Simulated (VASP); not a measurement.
Here is a VASP 6.6.1 calculation.

Contents of INCAR:

```
PREC = Accurate
ENCUT = 520
EDIFF = 1E-7
ISMEAR = 0
SIGMA = 0.05
LREAL = F
LASPH = T
NELM = 100
ALGO = Normal
ISIF = 2
LWAVE = F
LCHARG = F
NBANDS = 15
```

Contents of KPOINTS:

```
Automatic mesh
0
Gamma
  8 8 8
```

Contents of POSCAR:

```
KMgH3
1.0
    4.0250000000      0.0000000000      0.0000000000
    0.0000000000      4.0250000000      0.0000000000
    0.0000000000      0.0000000000      4.0250000000
K Mg H
1 1 3
Direct
    0.0000000000      0.0000000000      0.0000000000
    0.5000000000      0.4254658385      0.4254658385
    0.0000000000      0.5000000000      0.5000000000
    0.5000000000      0.0000000000      0.5000000000
    0.5000000000      0.5000000000      0.0000000000
```

Potentials or basis: VASP PAW LDA potentials, release 64 (K_sv, Mg, H).

Command:

```sh
$ cat potpaw_LDA.64/K_sv/POTCAR potpaw_LDA.64/Mg/POTCAR potpaw_LDA.64/H/POTCAR > POTCAR
$ mpirun -np 1 vasp_std > vasp.out
```

(1) What does it give for the band gap on the k mesh?

(2) What does it give for the largest force?

Answers

(1) 2.21 eV, indirect (least direct gap 4.26 eV).

(2) 2.030 eV/Å.

Caveat: forces of over 1 eV/Å show positions far from the minimum, so gaps and moduli don't describe the material at rest.

Time and hardware: the LDA single point behind this (5 atoms in its input) needed 33 s of wall time on one MPI rank of Intel Xeon 6975P-C (Granite Rapids). The host was shared, so the time is rough.
